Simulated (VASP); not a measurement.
# LiSi2Rh2 (P1) in VASP: a series of runs

Runs on LiSi2Rh2. Level: r2SCAN. Tasks: single point.

Everything below comes from runs of VASP 6.6.1. Logs are shortened: lines on timing, memory, paths and dates and some standing lists are left out, and cuts for length are marked.

## Step 1: The cell of the first run

The typed cell holds 30 atoms: a = 6.946 Å, b = 6.982 Å, c = 8.367 Å, α = 90.00°, β = 90.00°, γ = 90.00°.

## Step 2: Single point, r2SCAN

Contents of POSCAR:

```
LiSi2Rh2
1.0
    6.9461800000      0.0000000000      0.0000000000
    0.0000000000      6.9818770000      0.0000000000
    0.0000000000      0.0000000000      8.3665950000
Li Si Rh
6 12 12
Direct
   -0.0250065504     -0.0240479745      0.0270121836
    0.4661698948      0.5182130822      0.0084861285
   -0.0346233469     -0.0223865302      0.3916527572
    0.5104244347      0.4727811733      0.3177397735
    0.0118194461     -0.0148957078      0.7106475215
    0.4913779948      0.5108511651      0.6894082957
    0.6104938254      0.2004045617     -0.0066335230
    0.1441799665      0.3593732746      0.0158845982
    0.8404475553      0.6315493670     -0.0022589835
    0.3633651878      0.8482532706     -0.0105777798
    0.6596143492      0.1358803657      0.3229270689
    0.1746427533      0.3322458989      0.3674015534
    0.8559236876      0.6455857071      0.3101739716
    0.3066289673      0.8853206666      0.3017356523
    0.6353852045      0.1608736447      0.6588582332
    0.1197636687      0.3528134340      0.6762727250
    0.8745382354      0.6736727101      0.6497027763
    0.3542810581      0.8404330240      0.6888106810
    0.3569443925      0.1524661635      0.1630770941
    0.8542105157      0.3509228249      0.1710014648
    0.1593969635      0.6561416078      0.1745512960
    0.6429721084      0.8626047122      0.1575909913
    0.3578657622      0.1118467140      0.5000600603
    0.8319968673      0.3572821463      0.5009086731
    0.1647668215      0.6809916588      0.5130761080
    0.6612411426      0.8464772439      0.4821555244
    0.3429510897      0.1572929457      0.8428040320
    0.8641728259      0.3421286282      0.8438080247
    0.1389108834      0.6384529547      0.8510630669
    0.6462832809      0.8482389478      0.8227958925
```

Contents of INCAR.step1:

```
SYSTEM = LiSi2Rh2
ALGO = Normal
EDIFF = 1E-4
ENCUT = 520
GGA = PE
ISMEAR = -1
LASPH = .TRUE.
LCHARG = .FALSE.
LREAL = Auto
LWAVE = .TRUE.
NBANDS = 144
NELM = 60
PREC = Accurate
SIGMA = 0.05
```

Contents of INCAR.step2:

```
SYSTEM = LiSi2Rh2
ALGO = Normal
EDIFF = 1E-6
ENCUT = 520
ISIF = 2
ISMEAR = -1
ISTART = 1
LASPH = .TRUE.
LCHARG = .FALSE.
LMIXTAU = .TRUE.
LREAL = Auto
LWAVE = .FALSE.
METAGGA = R2SCAN
NBANDS = 144
NELM = 60
PREC = Accurate
SIGMA = 0.05
```

Contents of KPOINTS:

```
k-points
0
G
  1 1 1
  0 0 0
```

Potentials or basis: VASP PAW PBE potentials, release 64 (Li_sv, Si, Rh_pv).

Command:

```sh
$ cat potpaw_PBE.64/Li_sv/POTCAR potpaw_PBE.64/Si/POTCAR potpaw_PBE.64/Rh_pv/POTCAR > POTCAR
$ cp INCAR.step1 INCAR
$ mpirun -np 1 vasp_gam > vasp.out
$ cp INCAR.step2 INCAR
$ mpirun -np 1 vasp_gam > vasp.out
```

OUTCAR:

```text
SYSTEM = LiSi2Rh2
   EDIFF = 1E-6
   ENCUT = 520
   ISIF = 2
   ISMEAR = -1
   ISTART = 1
   LASPH = .TRUE.
   LREAL = Auto
   METAGGA = R2SCAN
   NELM = 60
   PREC = Accurate

 ion  position               nearest neighbor table
   1  0.975  0.976  0.027-   9 2.59  22 2.67  21 2.85  10 2.86
   2  0.466  0.518  0.008-  10 2.42   7 2.44   8 2.50   9 2.72  21 2.72  29 2.76  19 2.96  22 2.97

   3  0.965  0.978  0.392-  26 2.42  11 2.46  13 2.53  14 2.57  25 2.69  24 2.95
   4  0.510  0.473  0.318-  12 2.56  11 2.57  13 2.69  19 2.80  20 2.82  24 2.83
   5  0.012  0.985  0.711-  17 2.43  18 2.59  16 2.69  27 2.82  29 2.83  30 2.87  25 2.89  28 2.92

   6  0.491  0.511  0.689-  18 2.49  15 2.65  16 2.81  30 2.82  29 2.94  25 2.96  27 2.97
   7  0.610  0.200  0.993-  27 2.27  19 2.29  28 2.38   2 2.44  20 2.49  22 2.74  11 2.81  15 2.82
                            30 2.85  10 3.00
   8  0.144  0.359  0.016-  29 2.39  20 2.40  19 2.41  28 2.42  27 2.45  21 2.46   2 2.50   9 2.84
                            16 2.85  12 2.95
   9  0.840  0.632  0.998-  28 2.40  29 2.41  20 2.44  30 2.50  22 2.50   1 2.59  13 2.62  21 2.67
                             2 2.72   8 2.84  17 2.94
  10  0.363  0.848  0.989-  22 2.40  30 2.41   2 2.42  29 2.43  27 2.49  21 2.49  18 2.52  19 2.57
                            14 2.66   1 2.86   7 3.00
  11  0.660  0.136  0.323-  22 2.36  20 2.39  26 2.42  24 2.46   3 2.46  19 2.49   4 2.57  23 2.57
                             7 2.81  15 2.82  14 3.02
  12  0.175  0.332  0.367-  23 2.28  19 2.47   4 2.56  16 2.62  24 2.63  25 2.72  20 2.77  21 2.78
                             8 2.95
  13  0.856  0.646  0.310-  20 2.36  21 2.40  26 2.42  22 2.47   3 2.53  24 2.57   9 2.62   4 2.69
                            25 2.75  17 2.85
  14  0.307  0.885  0.302-  21 2.18  19 2.22  23 2.32  25 2.48   3 2.57  22 2.63  10 2.66  26 2.90
                            11 3.02
  15  0.635  0.161  0.659-  24 2.34  23 2.37  27 2.55  28 2.55  30 2.58  26 2.65   6 2.65   7 2.82
[... 5 lines left out ...]
  18  0.354  0.840  0.689-  25 2.27  30 2.32  29 2.46  23 2.47   6 2.49  10 2.52  27 2.56   5 2.59
                            26 2.75  15 2.98
  19  0.357  0.152  0.163-  14 2.22   7 2.29   8 2.41  12 2.47  11 2.49  10 2.57  27 2.68   4 2.80
                            23 2.83  22 2.84   2 2.96
  20  0.854  0.351  0.171-  13 2.36  11 2.39   8 2.40   9 2.44   7 2.49  28 2.74  24 2.76  12 2.77
                             4 2.82  21 3.01
  21  0.159  0.656  0.175-  14 2.18  13 2.40   8 2.46  10 2.49   9 2.67  29 2.71   2 2.72  12 2.78
                            25 2.84   1 2.85  20 3.01
  22  0.643  0.863  0.158-  11 2.36  10 2.40  13 2.47   9 2.50  14 2.63   1 2.67  26 2.72   7 2.74
                            30 2.80  19 2.84   2 2.97
  23  0.358  0.112  0.500-  12 2.28  14 2.32  15 2.37  18 2.47  11 2.57  16 2.78  26 2.81  19 2.83
                            27 2.89  25 3.30
  24  0.832  0.357  0.501-  15 2.34  11 2.46  16 2.48  17 2.55  13 2.57  12 2.63  20 2.76   4 2.83
                            28 2.88   3 2.95  25 3.23
  25  0.165  0.681  0.513-  18 2.27  17 2.32  14 2.48  16 2.69   3 2.69  12 2.72  13 2.75  21 2.84
                            29 2.85   5 2.89   6 2.96  24 3.23  23 3.30
  26  0.661  0.846  0.482-  17 2.37  11 2.42  13 2.42   3 2.42  15 2.65  22 2.72  18 2.75  23 2.81
                            30 2.85  14 2.90
  27  0.343  0.157  0.843-   7 2.27   8 2.45  10 2.49  16 2.49  15 2.55  18 2.56  19 2.68   5 2.82
                            23 2.89   6 2.97  30 3.02
[... 199 lines left out ...]
  Thomas-Fermi vector in A             =   2.509975
   LORBIT       =      0    0 simple, 1 ext, 2 COOP (PROOUT), +10 PAW based schemes
   METAGGA = R2SCAN    functional components
   LHFCALC =     F    Hartree Fock is set to
   AEXX    =    0.0000 exact exchange contribution
   IVDW    =     0    specifies the selected vdW correction
   LEPSILON=     F    determine dielectric tensor
   LRPA    =     F    only Hartree local field effects (RPA)
 non-spin polarized calculation
  energy-cutoff  :      520.00
  volume of cell :      405.76
 maximum number of plane-waves:      5442
 NGX is ok and might be reduce to    50
   NGX = 25   NGY = 25   NGZ = 31

 number of electron     245.9999998 magnetization

 Free energy of the ion-electron system (eV)
  ---------------------------------------------------
  ext. energy  EPLUGINS =         0.00000000
  ---------------------------------------------------
  free energy    TOTEN  =      -429.37522720 eV

  energy without entropy =     -429.35605880  energy(sigma->0) =     -429.36564300

 E-fermi :   9.5752     XC(G=0): -12.6423

 val. band max:        9.3706492175   @ k =   0.0000   0.0000   0.0000
 cond. band min:       9.7798270856   @ k =   0.0000   0.0000   0.0000
 fundamental gap:      0.4091778681
 Fermi energy:         9.5751944629

 k-point     1 :       0.0000    0.0000    0.0000
  band No.  band energies     occupation
      1     -39.1225      2.00000
      2     -39.0656      2.00000
      3     -39.0453      2.00000
      4     -39.0069      2.00000
      5     -38.9919      2.00000
      6     -38.9598      2.00000
[... 127 lines left out ...]
    134      11.8264      0.00000
    135      12.0373      0.00000
 [bands above 135 left out]

------------------------ aborting loop because EDIFF is reached ----------------------------------------

  FORCE on cell =-STRESS in cart. coord.  units (eV):
  Direction    XX          YY          ZZ          XY          YZ          ZX
  --------------------------------------------------------------------------------------
  -------------------------------------------------------------------------------------
  Total       10.6090538      6.7946446      3.1625669      3.9674123      0.1026399      0.3227021
  in kB       41.8909551     26.8293625     12.4877252     15.6657411      0.4052845      1.2742229
  external PRESSURE =      27.0693476 kB  Pullay stress =       0.0000000 kB

 VOLUME and BASIS-vectors are now :
 -----------------------------------------------------------------------------
  energy-cutoff  :      520.00
  volume of cell :      405.76
      direct lattice vectors                 reciprocal lattice vectors
     6.946180000  0.000000000  0.000000000     0.143964021  0.000000000  0.000000000
     0.000000000  6.981877000  0.000000000     0.000000000  0.143227960  0.000000000
     0.000000000  0.000000000  8.366595000     0.000000000  0.000000000  0.119522936

 POSITION                                       TOTAL-FORCE (eV/Angst)
 -----------------------------------------------------------------------------------
      6.77248      6.81398      0.22600         0.307875      0.413782      0.206494
      3.23810      3.61810      0.07100         0.500431      0.081946     -0.122286
      6.70568      6.82558      3.27680         0.637009      0.435182     -0.097798
      3.54550      3.30090      2.65840        -0.024817      0.662736      0.239812
      0.08210      6.87788      5.94570         0.043269      0.606860     -0.147698
      3.41320      3.56670      5.76800         0.301965     -0.390910     -0.286615
[... 22 lines left out ...]
      0.96490      4.45760      7.12050         0.237153      0.287163     -1.130951
      4.48920      5.92230      6.88400         0.833739      0.312969     -0.175409
 -----------------------------------------------------------------------------------
    total drift:                                0.042851      0.047719     -0.080509

  FREE ENERGIE OF THE ION-ELECTRON SYSTEM (eV)
  ---------------------------------------------------
  free  energy   TOTEN  =      -429.3752272018 eV

  energy  without entropy=     -429.3560588014  energy(sigma->0) =     -429.36564300
```

OUTCAR.step1:

```text
SYSTEM = LiSi2Rh2
   EDIFF = 1E-4
   ENCUT = 520
   GGA = PE
   ISMEAR = -1
   LASPH = .TRUE.
   LREAL = Auto
   NELM = 60
[... 449 lines left out ...]
      3.41320      3.56670      5.76800         0.300008     -0.386844     -0.293563
[... 22 lines left out ...]
      0.96490      4.45760      7.12050         0.268059      0.354414     -1.134801
      4.48920      5.92230      6.88400         0.927741      0.298355     -0.145305
 -----------------------------------------------------------------------------------
    total drift:                                0.009330     -0.002203     -0.008602

  FREE ENERGIE OF THE ION-ELECTRON SYSTEM (eV)
  ---------------------------------------------------
  free  energy   TOTEN  =      -182.8443555762 eV

  energy  without entropy=     -182.8176312149  energy(sigma->0) =     -182.83099340
```

OSZICAR.step1:

```text
N       E                     dE             d eps       ncg     rms          rms(c)
DAV:   1     0.363268925522E+04    0.36327E+04   -0.15197E+05   296   0.192E+03
DAV:   2     0.924047439483E+02   -0.35403E+04   -0.34268E+04   312   0.607E+02
DAV:   3    -0.166151784120E+03   -0.25856E+03   -0.24833E+03   352   0.151E+02
DAV:   4    -0.189117099672E+03   -0.22965E+02   -0.22840E+02   496   0.305E+01
DAV:   5    -0.190300554380E+03   -0.11835E+01   -0.11804E+01   376   0.802E+00    0.436E+01
DAV:   6    -0.184931946871E+03    0.53686E+01   -0.63432E+01   312   0.285E+01    0.141E+01
DAV:   7    -0.183650185184E+03    0.12818E+01   -0.18368E+01   320   0.183E+01    0.130E+01
DAV:   8    -0.183405154522E+03    0.24503E+00   -0.62659E+00   336   0.128E+01    0.779E+00
DAV:   9    -0.182858575849E+03    0.54658E+00   -0.22602E+00   336   0.714E+00    0.169E+00
DAV:  10    -0.182850144544E+03    0.84313E-02   -0.24864E-01   328   0.259E+00    0.113E+00
DAV:  11    -0.182844697565E+03    0.54470E-02   -0.34560E-02   328   0.111E+00    0.739E-01
DAV:  12    -0.182845526392E+03   -0.82883E-03   -0.13177E-02   360   0.571E-01    0.373E-01
DAV:  13    -0.182844753626E+03    0.77277E-03   -0.85431E-03   376   0.617E-01    0.165E-01
DAV:  14    -0.182844365049E+03    0.38858E-03   -0.17910E-03   344   0.241E-01    0.529E-02
DAV:  15    -0.182844355576E+03    0.94731E-05   -0.24398E-04   200   0.928E-02
   1 F= -.18284436E+03 E0= -.18283099E+03  d E =-.267244E-01
```

Wall time 16 min (1 thread of Intel Xeon Platinum 8259CL at 2.50GHz (Skylake/Cascade Lake), shared host); peak memory 0.5 GiB.

Results:

```yaml
Free_energy: -429.3752 eV
Largest_force: 2.468 eV/Å
```

Forces on the atoms (eV/Å):
```
Li   0.308  0.414  0.206
Li   0.500  0.082 -0.122
Li   0.637  0.435 -0.098
Li  -0.025  0.663  0.240
Li   0.043  0.607 -0.148
Li   0.302 -0.391 -0.287
Si   2.183 -0.869  0.112
Si   0.017 -0.924 -0.083
Si  -0.255  0.671 -0.074
Si  -0.915  0.780  0.271
Si  -0.497 -0.114  0.548
Si  -1.770  1.707 -0.206
Si  -0.685  0.358  0.452
Si   1.436 -0.705  1.313
Si   0.448 -0.590  0.574
Si   1.659 -0.306 -1.245
Si  -1.061 -0.890  0.157
Si   0.341  1.002 -0.165
Rh  -0.942  1.667  0.836
Rh   0.400 -0.253 -0.009
Rh  -0.838 -2.058 -0.314
Rh  -0.213 -0.699 -0.230
Rh  -0.601  0.636  0.781
Rh   1.168  0.654  0.340
Rh  -0.021 -1.499 -0.405
Rh  -0.545 -0.291  0.677
Rh  -0.833 -0.149 -1.404
Rh  -1.313 -0.540 -0.412
Rh   0.237  0.287 -1.131
Rh   0.834  0.313 -0.175
```

Levels at points of the mesh, in eV from the Fermi level:
```tsv
k point	band 119	band 120	band 121	band 122	band 123	band 124	band 125	band 126	band 127	band 128
(0.00, 0.00, 0.00)	-1.10	-0.44	-0.41	-0.34	-0.20	0.20	0.33	0.46	0.52	0.78
```

Caveat: the k points lie up to 0.90 Å⁻¹ apart, too coarse for converged energies, forces and pressures; the cutoff is under 1.25 times the usual one of these potentials, so pressure, stress and relaxed cells hold a basis-set (Pulay) error; the PAW data sets were made with another functional, which shifts forces and pressure a little.

[end of part 1 of 3]
